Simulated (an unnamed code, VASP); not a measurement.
**Hf9Mo4S8O18 (amorphous HfO2 against MoS2, 10.6 A) in two plane-wave programs**

Wanted: the spread between two codes on one cell, functional and k mesh. Of the first pair: The structure shown is the start of the unnamed-code relaxation below; VASP solves that cell, so the two are compared at the walk's first step.

Main program and level: unnamed code; plane waves, with VASP 6.6.1 beside it; PBE with D3(BJ).

### 1. Starting point

The cell holds 117 atoms: 12 Mo, 24 S, 27 Hf and 54 O. Its edges and angles: a = 9.540 Å, b = 11.016 Å, c = 17.628 Å, α = 90.0°, β = 90.0°, γ = 90.0°. It derives from MoS2 (one layer of 2H-MoS2 (a = 3.18 A), 3 x 2 rectangular cells). A slab of one layer of 2H-MoS2 (a = 3.18 A), 3 x 2 rectangular cells. 81 atoms (27 Hf, 54 O) packed at random between the slab and its periodic image at 8.5 g/cm^3 (a layer of 10.6 A) and pushed apart as soft spheres. Langevin MD at fixed cell with the MACE-MP-0b2 small potential (Batatia et al., arXiv:2401.00096), steps of 2 fs: 0.84 ps at 3200 K with the crystal held, 3200 to 900 K in 2.4 ps with the crystal held, 900 to 300 K in 1.2 ps with its inner planes held; soft walls kept the melt off the sheet. Then all atoms and the cell's height relaxed. The structure's axis is c.

### 2. The unnamed code: relaxation, PBE with D3(BJ)

The unnamed code runs on its default PAW (the set named soft_2) files.

The two programs are compared at the cell with which this relaxation starts, whose forces are those of its first step.

input.yaml

```yaml
crystal:
  lattice:
    - [9.54, 0.0, 0.0]
    - [0.0, 11.01584, 0.0]
    - [0.0, 0.0, 17.62777]
  atoms:
    - { symbol: Mo, position: [0.99208, 0.0135, 0.13926] }
    - { symbol: S, position: [0.16053, 0.0954, 0.22803] }
    - { symbol: S, position: [0.1579, 0.09664, 0.05012] }
    - { symbol: Mo, position: [0.159, 0.26283, 0.13909] }
    - { symbol: S, position: [0.99072, 0.34585, 0.22634] }
    - { symbol: S, position: [0.99456, 0.3484, 0.04995] }
    - { symbol: Mo, position: [0.99246, 0.51453, 0.14017] }
    - { symbol: S, position: [0.15934, 0.59843, 0.23127] }
    - { symbol: S, position: [0.15973, 0.59788, 0.05255] }
    - { symbol: Mo, position: [0.15754, 0.76339, 0.14053] }
    - { symbol: S, position: [0.98651, 0.84706, 0.22909] }
    - { symbol: S, position: [0.99346, 0.84684, 0.05101] }
    - { symbol: Mo, position: [0.32515, 0.0133, 0.13744] }
    - { symbol: S, position: [0.49256, 0.09682, 0.22481] }
    - { symbol: S, position: [0.49144, 0.09665, 0.0483] }
    - { symbol: Mo, position: [0.49193, 0.2636, 0.13729] }
    - { symbol: S, position: [0.32676, 0.34564, 0.22729] }
    - { symbol: S, position: [0.32437, 0.34838, 0.05122] }
    - { symbol: Mo, position: [0.32567, 0.51417, 0.14068] }
    - { symbol: S, position: [0.49408, 0.5978, 0.22724] }
    - { symbol: S, position: [0.48917, 0.59608, 0.04984] }
    - { symbol: Mo, position: [0.49163, 0.76298, 0.13729] }
    - { symbol: S, position: [0.32643, 0.84645, 0.22585] }
    - { symbol: S, position: [0.32226, 0.84537, 0.05] }
    - { symbol: Mo, position: [0.65899, 0.01384, 0.13633] }
    - { symbol: S, position: [0.82402, 0.09785, 0.22618] }
    - { symbol: S, position: [0.82792, 0.09687, 0.04964] }
    - { symbol: Mo, position: [0.82589, 0.26385, 0.13683] }
    - { symbol: S, position: [0.65879, 0.34772, 0.22495] }
    - { symbol: S, position: [0.65813, 0.34718, 0.04904] }
[... 81 atom lines left out ...]
    - { symbol: O, position: [0.11922, 0.84809, 0.38758] }
    - { symbol: O, position: [0.86124, 0.41348, 0.76743] }
    - { symbol: O, position: [0.19666, 0.1114, 0.63963] }
    - { symbol: O, position: [0.38935, 0.95804, 0.37422] }
    - { symbol: O, position: [0.14118, 0.68915, 0.5325] }
    - { symbol: O, position: [0.94509, 0.0986, 0.69752] }
kpoints:
  mp_grid: { grid: [1, 1, 1] }
hamiltonian:
  xc: pbe
  dispersion: d3bj
scf:
  occupations: { method: fermi_dirac, width: 0.025 }
output:
  forces: true
relax:
  f_tol: 0.08
  max_steps: 90
  cell: { fix: [a, b, alpha, beta, gamma] }
```

Run with:

```
$ dft run input.yaml --threads 4 --pin off --max-ram 15872MiB --backend cpu --events-out ev --progress --plain --runs-dir out
```

Numbers of over 12 decimals in the logs are rounded to 6 here.

The program printed:

```text
Engine: dft, aarch64-unknown-linux-gnu
Pseudopotentials: kind: paw
Pseudopotential: Mo, paw, valence charge 14, recommended cutoff 420 eV (normal), Mo.paw
Pseudopotential: S, paw, valence charge 6, recommended cutoff 420 eV (normal), S.paw
Pseudopotential: Hf, paw, valence charge 26, recommended cutoff 420 eV (normal), Hf.paw
Pseudopotential: O, paw, valence charge 6, recommended cutoff 420 eV (normal), O.paw
Functional definition: PBE
  parameter kappa = 0.804
  parameter beta = 0.066725
  exchange = pbe_x(kappa = kappa, mu = beta*pi^2/3)
  correlation = pbe_c(beta = beta)
Crystal: 117 atoms, lattice volume = 1852.522 Å³
Basis set: ecut = 420 eV, 36217 PW (Γ), exchange–correlation on 128×150×240 points (8 copies of the dense FFT grid, shifted against one another)
Bands: 803, of which v1, the nominal top of the filled ones, is band 669 counted from 1 (668 counted from 0)
Symmetry: 1 space group operations
Space group: P1 (ITA 1), of the structure as read, at distance tolerance 1.2e-4 Å
k-points: 1
Non-local potential: Mo, projectors of the file, l = 0: 3, l = 1: 2, l = 2: 2, l = 3: 1
Non-local potential: S, projectors of the file, l = 0: 2, l = 1: 2, l = 2: 2
Non-local potential: Hf, projectors of the file, l = 0: 3, l = 1: 2, l = 2: 2, l = 3: 3
Non-local potential: O, projectors of the file, l = 0: 2, l = 1: 2, l = 2: 1
PAW form: soft (Blöchl's): semilocal exchange-correlation on the pseudo side does not see the compensation charge
PAW one-centre angular grid: Mo, 590 points (default); XC on 64 Gauss nodes
PAW one-centre angular grid: S, 110 points (default); XC on 64 Gauss nodes
PAW one-centre angular grid: Hf, 590 points (default); XC on 64 Gauss nodes
PAW one-centre angular grid: O, 110 points (default); XC on 64 Gauss nodes
Initial density: superposition of atomic densities (neutral atoms: chi_scale 0, normalization atom), corrected by the library's trained network
Initial wavefunctions: pseudopotential atomic-orbital guess
Functional: x = pbe(κ = 0.804, μ = 0.219515), c = pbe(β = 0.066725)
SCF iter   1: F=—  HF=-536426.459770 eV  |F-HF|=—  |Δ(HF+E_count)|=         —  Δρ=5.32e-3  dr2=1.57e0  ethr=1.77e-3  ⟨swp⟩=6.0  Hψ=2830  notcnv=0
preconditioner: auto → Resta (q_TF=auto, 2.584 Å⁻¹)  ε∞=4.7  [insulator: Δε(μ)=1.641 eV  Ē_g=15.384 eV  σ=0.025 eV  W_gap=1.00  n_scr=536 (ndim 8)  ℏωp=29.7 eV  f_vac=0.149  D(μ)=0.00/eV (n_scr^D=0)  ε∞_Penn≈4.7]
SCF iter   2: F=—  HF=-536426.243216 eV  |F-HF|=—  |Δ(HF+E_count)|=   2.17e-1  Δρ=2.95e-3  dr2=5.03e-1  ethr=1.17e-4  ⟨swp⟩=2.0  Hψ=991  notcnv=0  defer=130
SCF iter   3: F=—  HF=-536426.164490 eV  |F-HF|=—  |Δ(HF+E_count)|=   7.87e-2  Δρ=2.31e-3  dr2=3.66e-1  ethr=3.76e-5  ⟨swp⟩=3.0  Hψ=925  notcnv=0  defer=130
SCF iter   4: F=—  HF=-536426.114929 eV  |F-HF|=—  |Δ(HF+E_count)|=   4.96e-2  Δρ=1.45e-3  dr2=1.32e-1  ethr=2.73e-5  ⟨swp⟩=2.0  Hψ=1029  notcnv=0  defer=130
SCF iter   5: F=—  HF=-536426.096259 eV  |F-HF|=—  |Δ(HF+E_count)|=   1.87e-2  Δρ=6.01e-4  dr2=1.77e-2  ethr=9.88e-6  ⟨swp⟩=2.0  Hψ=920  notcnv=0  defer=130
SCF iter   6: F=—  HF=-536426.092211 eV  |F-HF|=—  |Δ(HF+E_count)|=   4.05e-3  Δρ=2.89e-4  dr2=3.04e-3  ethr=1.32e-6  ⟨swp⟩=2.0  Hψ=917  notcnv=0  defer=130
SCF iter   7: F=—  HF=-536426.092004 eV  |F-HF|=—  |Δ(HF+E_count)|=   2.07e-4  Δρ=1.72e-4  dr2=1.02e-3  ethr=2.27e-7  ⟨swp⟩=2.0  Hψ=1139  notcnv=0  defer=130
SCF iter   8: F=—  HF=-536426.092124 eV  |F-HF|=—  |Δ(HF+E_count)|=   1.20e-4  Δρ=1.14e-4  dr2=5.66e-4  ethr=7.62e-8  ⟨swp⟩=2.0  Hψ=1280  notcnv=0  defer=130
SCF iter   9: F=—  HF=-536426.092156 eV  |F-HF|=—  |Δ(HF+E_count)|=   3.24e-5  Δρ=4.47e-5  dr2=4.88e-5  ethr=4.23e-8  ⟨swp⟩=2.0  Hψ=917  notcnv=0  defer=130
SCF iter  10: F=—  HF=-536426.092610 eV  |F-HF|=—  |Δ(HF+E_count)|=   4.54e-4  Δρ=1.98e-5  dr2=1.23e-5  ethr=3.65e-9  ⟨swp⟩=2.0  Hψ=1470  notcnv=0  defer=130
SCF iter  11: F=—  HF=-536426.092617 eV  |F-HF|=—  |Δ(HF+E_count)|=   7.11e-6  Δρ=1.06e-5  dr2=2.91e-6  ethr=9.18e-10  ⟨swp⟩=2.0  Hψ=1304  notcnv=0  defer=130
SCF iter  12: F=—  HF=-536426.092619 eV  |F-HF|=—  |Δ(HF+E_count)|=   1.92e-6  Δρ=6.73e-6  dr2=1.60e-6  ethr=2.18e-10  ⟨swp⟩=2.0  Hψ=1336  notcnv=0  defer=130
SCF iter  13: F=—  HF=-536426.092620 eV  |F-HF|=—  |Δ(HF+E_count)|=   7.19e-7  Δρ=5.18e-6  dr2=1.23e-6  ethr=1.20e-10  ⟨swp⟩=2.0  Hψ=1295  notcnv=0  defer=130
SCF iter  14: F=—  HF=-536426.092620 eV  |F-HF|=—  |Δ(HF+E_count)|=   1.03e-7  Δρ=2.20e-6  dr2=2.20e-7  ethr=9.20e-11  ⟨swp⟩=2.0  Hψ=917  notcnv=0  defer=130
SCF iter  15: F=-536426.092620 eV  HF=-536426.092620 eV  |F-HF|=2.33e-9  |Δ(HF+E_count)|=   6.38e-8  Δρ=1.01e-6  dr2=4.37e-8  ethr=7.47e-12  ⟨swp⟩=4.0  Hψ=2362  notcnv=0
SCF 1 converged in 15 iterations: F = -536426.092620 eV  dr2 = 4.37e-8
  greatest PAW one-centre occupation: 0.999 electrons in one spin orbital (limit 2), on the Hf atom at site 53 (counted from 0), in its partial waves of l = 0
[...]
- { symbol: S, position: [0.975206, 0.857729, 0.230027] }
    - { symbol: S, position: [0.980542, 0.859628, 0.046616] }
    - { symbol: Mo, position: [0.317239, 0.022949, 0.139480] }
    - { symbol: S, position: [0.483666, 0.105539, 0.232344] }
    - { symbol: S, position: [0.482999, 0.110118, 0.048749] }
    - { symbol: Mo, position: [0.483202, 0.275163, 0.144164] }
    - { symbol: S, position: [0.318123, 0.358664, 0.237638] }
    - { symbol: S, position: [0.317953, 0.358027, 0.053189] }
    - { symbol: Mo, position: [0.316374, 0.525105, 0.143950] }
    - { symbol: S, position: [0.483983, 0.610096, 0.233612] }
    - { symbol: S, position: [0.478929, 0.604156, 0.048283] }
    - { symbol: Mo, position: [0.480960, 0.773460, 0.137904] }
    - { symbol: S, position: [0.314545, 0.853602, 0.228064] }
    - { symbol: S, position: [0.313877, 0.856863, 0.045447] }
    - { symbol: Mo, position: [0.650126, 0.025943, 0.139343] }
    - { symbol: S, position: [0.815688, 0.108057, 0.232286] }
    - { symbol: S, position: [0.816924, 0.112364, 0.048608] }
    - { symbol: Mo, position: [0.815930, 0.276548, 0.142558] }
    - { symbol: S, position: [0.649989, 0.361742, 0.233921] }
    - { symbol: S, position: [0.646515, 0.356560, 0.050954] }
    - { symbol: Mo, position: [0.648147, 0.525378, 0.140196] }
    - { symbol: S, position: [0.813408, 0.608552, 0.232145] }
    - { symbol: S, position: [0.817128, 0.604484, 0.047563] }
    - { symbol: Mo, position: [0.813393, 0.773538, 0.137734] }
    - { symbol: S, position: [0.647888, 0.857540, 0.230108] }
    - { symbol: S, position: [0.647708, 0.858001, 0.046240] }
    - { symbol: Hf, position: [0.401870, 0.430964, 0.614089] }
    - { symbol: Hf, position: [0.913728, 0.024423, 0.814617] }
    - { symbol: Hf, position: [0.212575, 0.011379, 0.410508] }
    - { symbol: Hf, position: [0.396983, 0.064168, 0.598820] }
    - { symbol: Hf, position: [0.660192, 0.872091, 0.658327] }
    - { symbol: Hf, position: [0.670618, 0.834101, 0.852800] }
    - { symbol: Hf, position: [0.335278, 0.317366, 0.823300] }
    - { symbol: Hf, position: [0.959654, 0.717620, 0.592181] }
    - { symbol: Hf, position: [0.572168, 0.098304, 0.833495] }
    - { symbol: Hf, position: [0.535070, 0.252911, 0.456685] }
    - { symbol: Hf, position: [0.667458, 0.387364, 0.840109] }
    - { symbol: Hf, position: [0.307715, 0.928042, 0.784333] }
    - { symbol: Hf, position: [0.191154, 0.676252, 0.411967] }
    - { symbol: Hf, position: [0.029272, 0.988033, 0.608955] }
    - { symbol: Hf, position: [0.901426, 0.861363, 0.404236] }
    - { symbol: Hf, position: [0.591733, 0.653724, 0.502888] }
    - { symbol: Hf, position: [0.551775, 0.919376, 0.434618] }
    - { symbol: Hf, position: [0.852815, 0.163698, 0.437295] }
    - { symbol: Hf, position: [0.896591, 0.504054, 0.445723] }
    - { symbol: Hf, position: [0.312368, 0.779460, 0.578723] }
    - { symbol: Hf, position: [1.001136, 0.368011, 0.862028] }
    - { symbol: Hf, position: [0.051730, 0.709317, 0.798412] }
    - { symbol: Hf, position: [0.060575, 0.252661, 0.660452] }
    - { symbol: Hf, position: [0.466948, 0.618724, 0.799563] }
    - { symbol: Hf, position: [0.800499, 0.498700, 0.675831] }
    - { symbol: Hf, position: [0.190122, 0.346504, 0.464612] }
    - { symbol: Hf, position: [0.676081, 0.233791, 0.639472] }
    - { symbol: O, position: [0.952027, 0.671692, 0.407985] }
    - { symbol: O, position: [0.362159, 0.448719, 0.726839] }
    - { symbol: O, position: [0.199517, 0.336841, 0.904858] }
    - { symbol: O, position: [0.130985, 0.816621, 0.645216] }
    - { symbol: O, position: [0.470246, 0.932765, 0.858613] }
    - { symbol: O, position: [0.879058, 0.801948, 0.838801] }
    - { symbol: O, position: [0.455740, 0.243479, 0.606855] }
    - { symbol: O, position: [0.659403, 0.235513, 0.760151] }
    - { symbol: O, position: [0.280421, 0.733894, 0.791274] }
    - { symbol: O, position: [0.966754, 0.325945, 0.437165] }
    - { symbol: O, position: [0.481349, 0.081845, 0.486327] }
    - { symbol: O, position: [0.586339, 0.765617, 0.745224] }
    - { symbol: O, position: [0.725649, 0.691960, 0.595208] }
    - { symbol: O, position: [0.921173, 0.536672, 0.558162] }
    - { symbol: O, position: [0.646986, 0.533484, 0.758726] }
    - { symbol: O, position: [0.524379, 0.250792, 0.888307] }
    - { symbol: O, position: [0.135804, 0.315219, 0.758172] }
    - { symbol: O, position: [0.732856, 0.00933728, 0.897096] }
    - { symbol: O, position: [0.954804, 0.634647, 0.701758] }
    - { symbol: O, position: [0.464740, 0.462854, 0.863868] }
    - { symbol: O, position: [0.053370, 0.561266, 0.854460] }
    - { symbol: O, position: [0.249525, 0.950635, 0.523925] }
    - { symbol: O, position: [0.674960, 0.235165, 0.375552] }
    - { symbol: O, position: [0.741149, -0.00366606, 0.417885] }
[...]
- { symbol: O, position: [0.424692, 0.617813, 0.593798] }
    - { symbol: O, position: [0.141810, 0.498787, 0.407459] }
    - { symbol: O, position: [0.126773, 0.842017, 0.379977] }
    - { symbol: O, position: [0.862325, 0.409993, 0.772554] }
    - { symbol: O, position: [0.198646, 0.108173, 0.637424] }
    - { symbol: O, position: [0.391922, 0.953580, 0.364679] }
    - { symbol: O, position: [0.150525, 0.683392, 0.526934] }
    - { symbol: O, position: [0.952311, 0.094384, 0.701788] }
```

Wall time 14 min (4 threads of Arm Neoverse V1, shared host); peak memory 3.7 GiB.

Reading the cycles: dr2 is the Hartree energy of the density residual (eV), the measure of convergence; HF is the Harris–Foulkes estimate of the energy, which meets the free energy F at convergence.

### 3. VASP: single point, PBE with D3(BJ), start cell, pair 1

The same cell, functional, mesh and smearing now go to VASP, with its own data sets.

Lines of VASP's logs that name or quote its potential files are left out.

INCAR

```
SYSTEM = Hf9Mo4S8O18
PREC = Accurate
ENCUT = 520
EDIFF = 1E-06
NELM = 120
ISMEAR = -1
SIGMA = 0.025
LREAL = Auto
ALGO = Normal
GGA = PE
IVDW = 12
NBANDS = 544
LASPH = .TRUE.
LORBIT = 11
LWAVE = .FALSE.
LCHARG = .FALSE.
ISIF = 2
GGA_COMPAT = .FALSE.
EFERMI = MIDGAP
NCORE = 4
```

POSCAR

```
Hf9Mo4S8O18
1.0
    9.5400000000      0.0000000000      0.0000000000
    0.0000000000     11.0158400000      0.0000000000
    0.0000000000      0.0000000000     17.6277700000
Mo S Hf O
12 24 27 54
Direct
    0.9920754717      0.0134987436      0.1392575465
    0.1590041929      0.2628306148      0.1390873605
    0.9924633124      0.5145318015      0.1401708781
    0.1575366876      0.7633916252      0.1405282687
    0.3251467505      0.0132990312      0.1374422289
    0.4919287212      0.2636022310      0.1372890615
    0.3256708595      0.5141686880      0.1406814362
    0.4916352201      0.7629831225      0.1372890615
    0.6589937107      0.0138437014      0.1363303469
    0.8258909853      0.2638473326      0.1368295593
    0.6583123690      0.5143139334      0.1372323328
    0.8248113208      0.7631828349      0.1378279839
    0.1605345912      0.0953989891      0.2280322468
    0.1579035639      0.0966426528      0.0501197826
    0.9907232704      0.3458474342      0.2263417324
    0.9945597484      0.3483983064      0.0499495966
    0.1593396226      0.5984291711      0.2312714541
    0.1597274633      0.5978845009      0.0525477698
    0.9865094340      0.8470620488      0.2290874002
    0.9934591195      0.8468441807      0.0510104228
    0.4925576520      0.0968242095      0.2248100582
    0.4914360587      0.0966517306      0.0482987922
    0.3267610063      0.3456386440      0.2272891012
    0.3243710692      0.3483801508      0.0512203188
    0.4940775681      0.5978028003      0.2272380454
    0.4891719078      0.5960780113      0.0498418121
    0.3264255765      0.8464538338      0.2258481929
    0.3222641509      0.8453735711      0.0500006524
    0.8240251572      0.0978500051      0.2261772192
    0.8279245283      0.0968695987      0.0496375889
[... 81 atom lines left out ...]
    0.1192243187      0.8480878444      0.3875816397
    0.8612368973      0.4134773199      0.7674311612
    0.1966561845      0.1114032157      0.6396328066
    0.3893501048      0.9580386062      0.3742220372
    0.1411844864      0.6891530741      0.5325007077
    0.9450943396      0.0986034656      0.6975187446
```

KPOINTS

```
Automatic mesh
0
Gamma
1 1 1
0 0 0
```

PAW data sets: Mo_sv, S, Hf_pv and O (PBE family, release 64).

Run with:

```
$ mpirun -np 16 vasp_gam
```

The program printed:

```text
[banner, memory and clock lines left out]
running   16 mpi-ranks, on    1 nodes
[...]
LDA part: xc-table for (Slater+PW92), standard interpolation
 POSCAR, INCAR and KPOINTS ok, starting setup
[...]
entering main loop
       N       E                     dE             d eps       ncg     rms          rms(c)
DAV:   1     0.988707596892E+04    0.98871E+04   -0.57159E+05  1144   0.171E+03
DAV:   2    -0.299971723622E+03   -0.10187E+05   -0.98063E+04  1296   0.474E+02
DAV:   3    -0.121311708936E+04   -0.91315E+03   -0.90506E+03  1320   0.126E+02
DAV:   4    -0.123962515956E+04   -0.26508E+02   -0.26377E+02  1280   0.219E+01
[...]
DAV:  21    -0.106353048403E+04   -0.48239E-05   -0.10384E-05  1104   0.766E-03    0.861E-03
DAV:  22    -0.106353048547E+04   -0.14323E-05   -0.61128E-06  1096   0.582E-03    0.611E-03
DAV:  23    -0.106353048530E+04    0.16793E-06   -0.16683E-06   896   0.282E-03
   1 F= -.10925346E+04 E0= -.10925346E+04  d E =-.117133E-12
```

From OUTCAR (step 3):

```text
  FREE ENERGIE OF THE ION-ELECTRON SYSTEM (eV)
  ---------------------------------------------------
  free  energy   TOTEN  =     -1092.5346039649 eV

  energy  without entropy=    -1092.5346039649  energy(sigma->0) =    -1092.53460396
```

The run ends at a pressure of -4.15 GPa, with forces up to 0.68 eV/Å.

### 4. Comparison

Known differences besides the potentials themselves: the data sets hold 1338 valence electrons in the unnamed code (on its default PAW (the set named soft_2) files) and 906 in VASP; the cutoff is 420 eV in the unnamed code and 520 eV in VASP (PREC = Accurate, projectors in real space). Total energies have different zeros and are not compared.

Forces on 8 of the 117 atoms, those with the largest forces and the largest differences (eV/Å; atoms numbered as in POSCAR):

```
atom        unnamed x, y, z           VASP x, y, z
Hf38  0.365, -0.106, -0.067  0.342, -0.063, -0.098
Hf44  0.094, -0.103, -0.390  0.109, -0.060, -0.328
Hf45  -0.397, -0.154, 0.053  -0.394, -0.177, 0.023
Hf46   0.238, -0.247, 0.134   0.332, -0.329, 0.227
Hf49   0.178, -0.130, 0.200   0.074, -0.095, 0.341
Hf51  -0.020, -0.112, 0.528   0.074, -0.073, 0.677
Hf56    0.280, 0.268, 0.061   0.219, 0.281, -0.001
Hf60  -0.036, 0.254, -0.096   0.139, 0.210, -0.028
```

The forces differ by 47 meV/Å r.m.s., which is 39.2 % of the r.m.s. force of 0.120 eV/Å (both taken over all components).

(Part 1 of 2 ends here.)

[Lines on the potential files, build, host, timing and source positions are cut from VASP's logs without a mark.]

[Logs are printed without paths, hosts, clocks, repeated set-up lines and the standing remarks that a program may print on its own settings, such as how far it seeks lower states.]

[Hosts, paths, dates, database ids (printed as entryN), source tags and the programs' standing remarks are cut or masked in the printed files.]

[VASP runs that did not converge can be left out without a line of their own.]
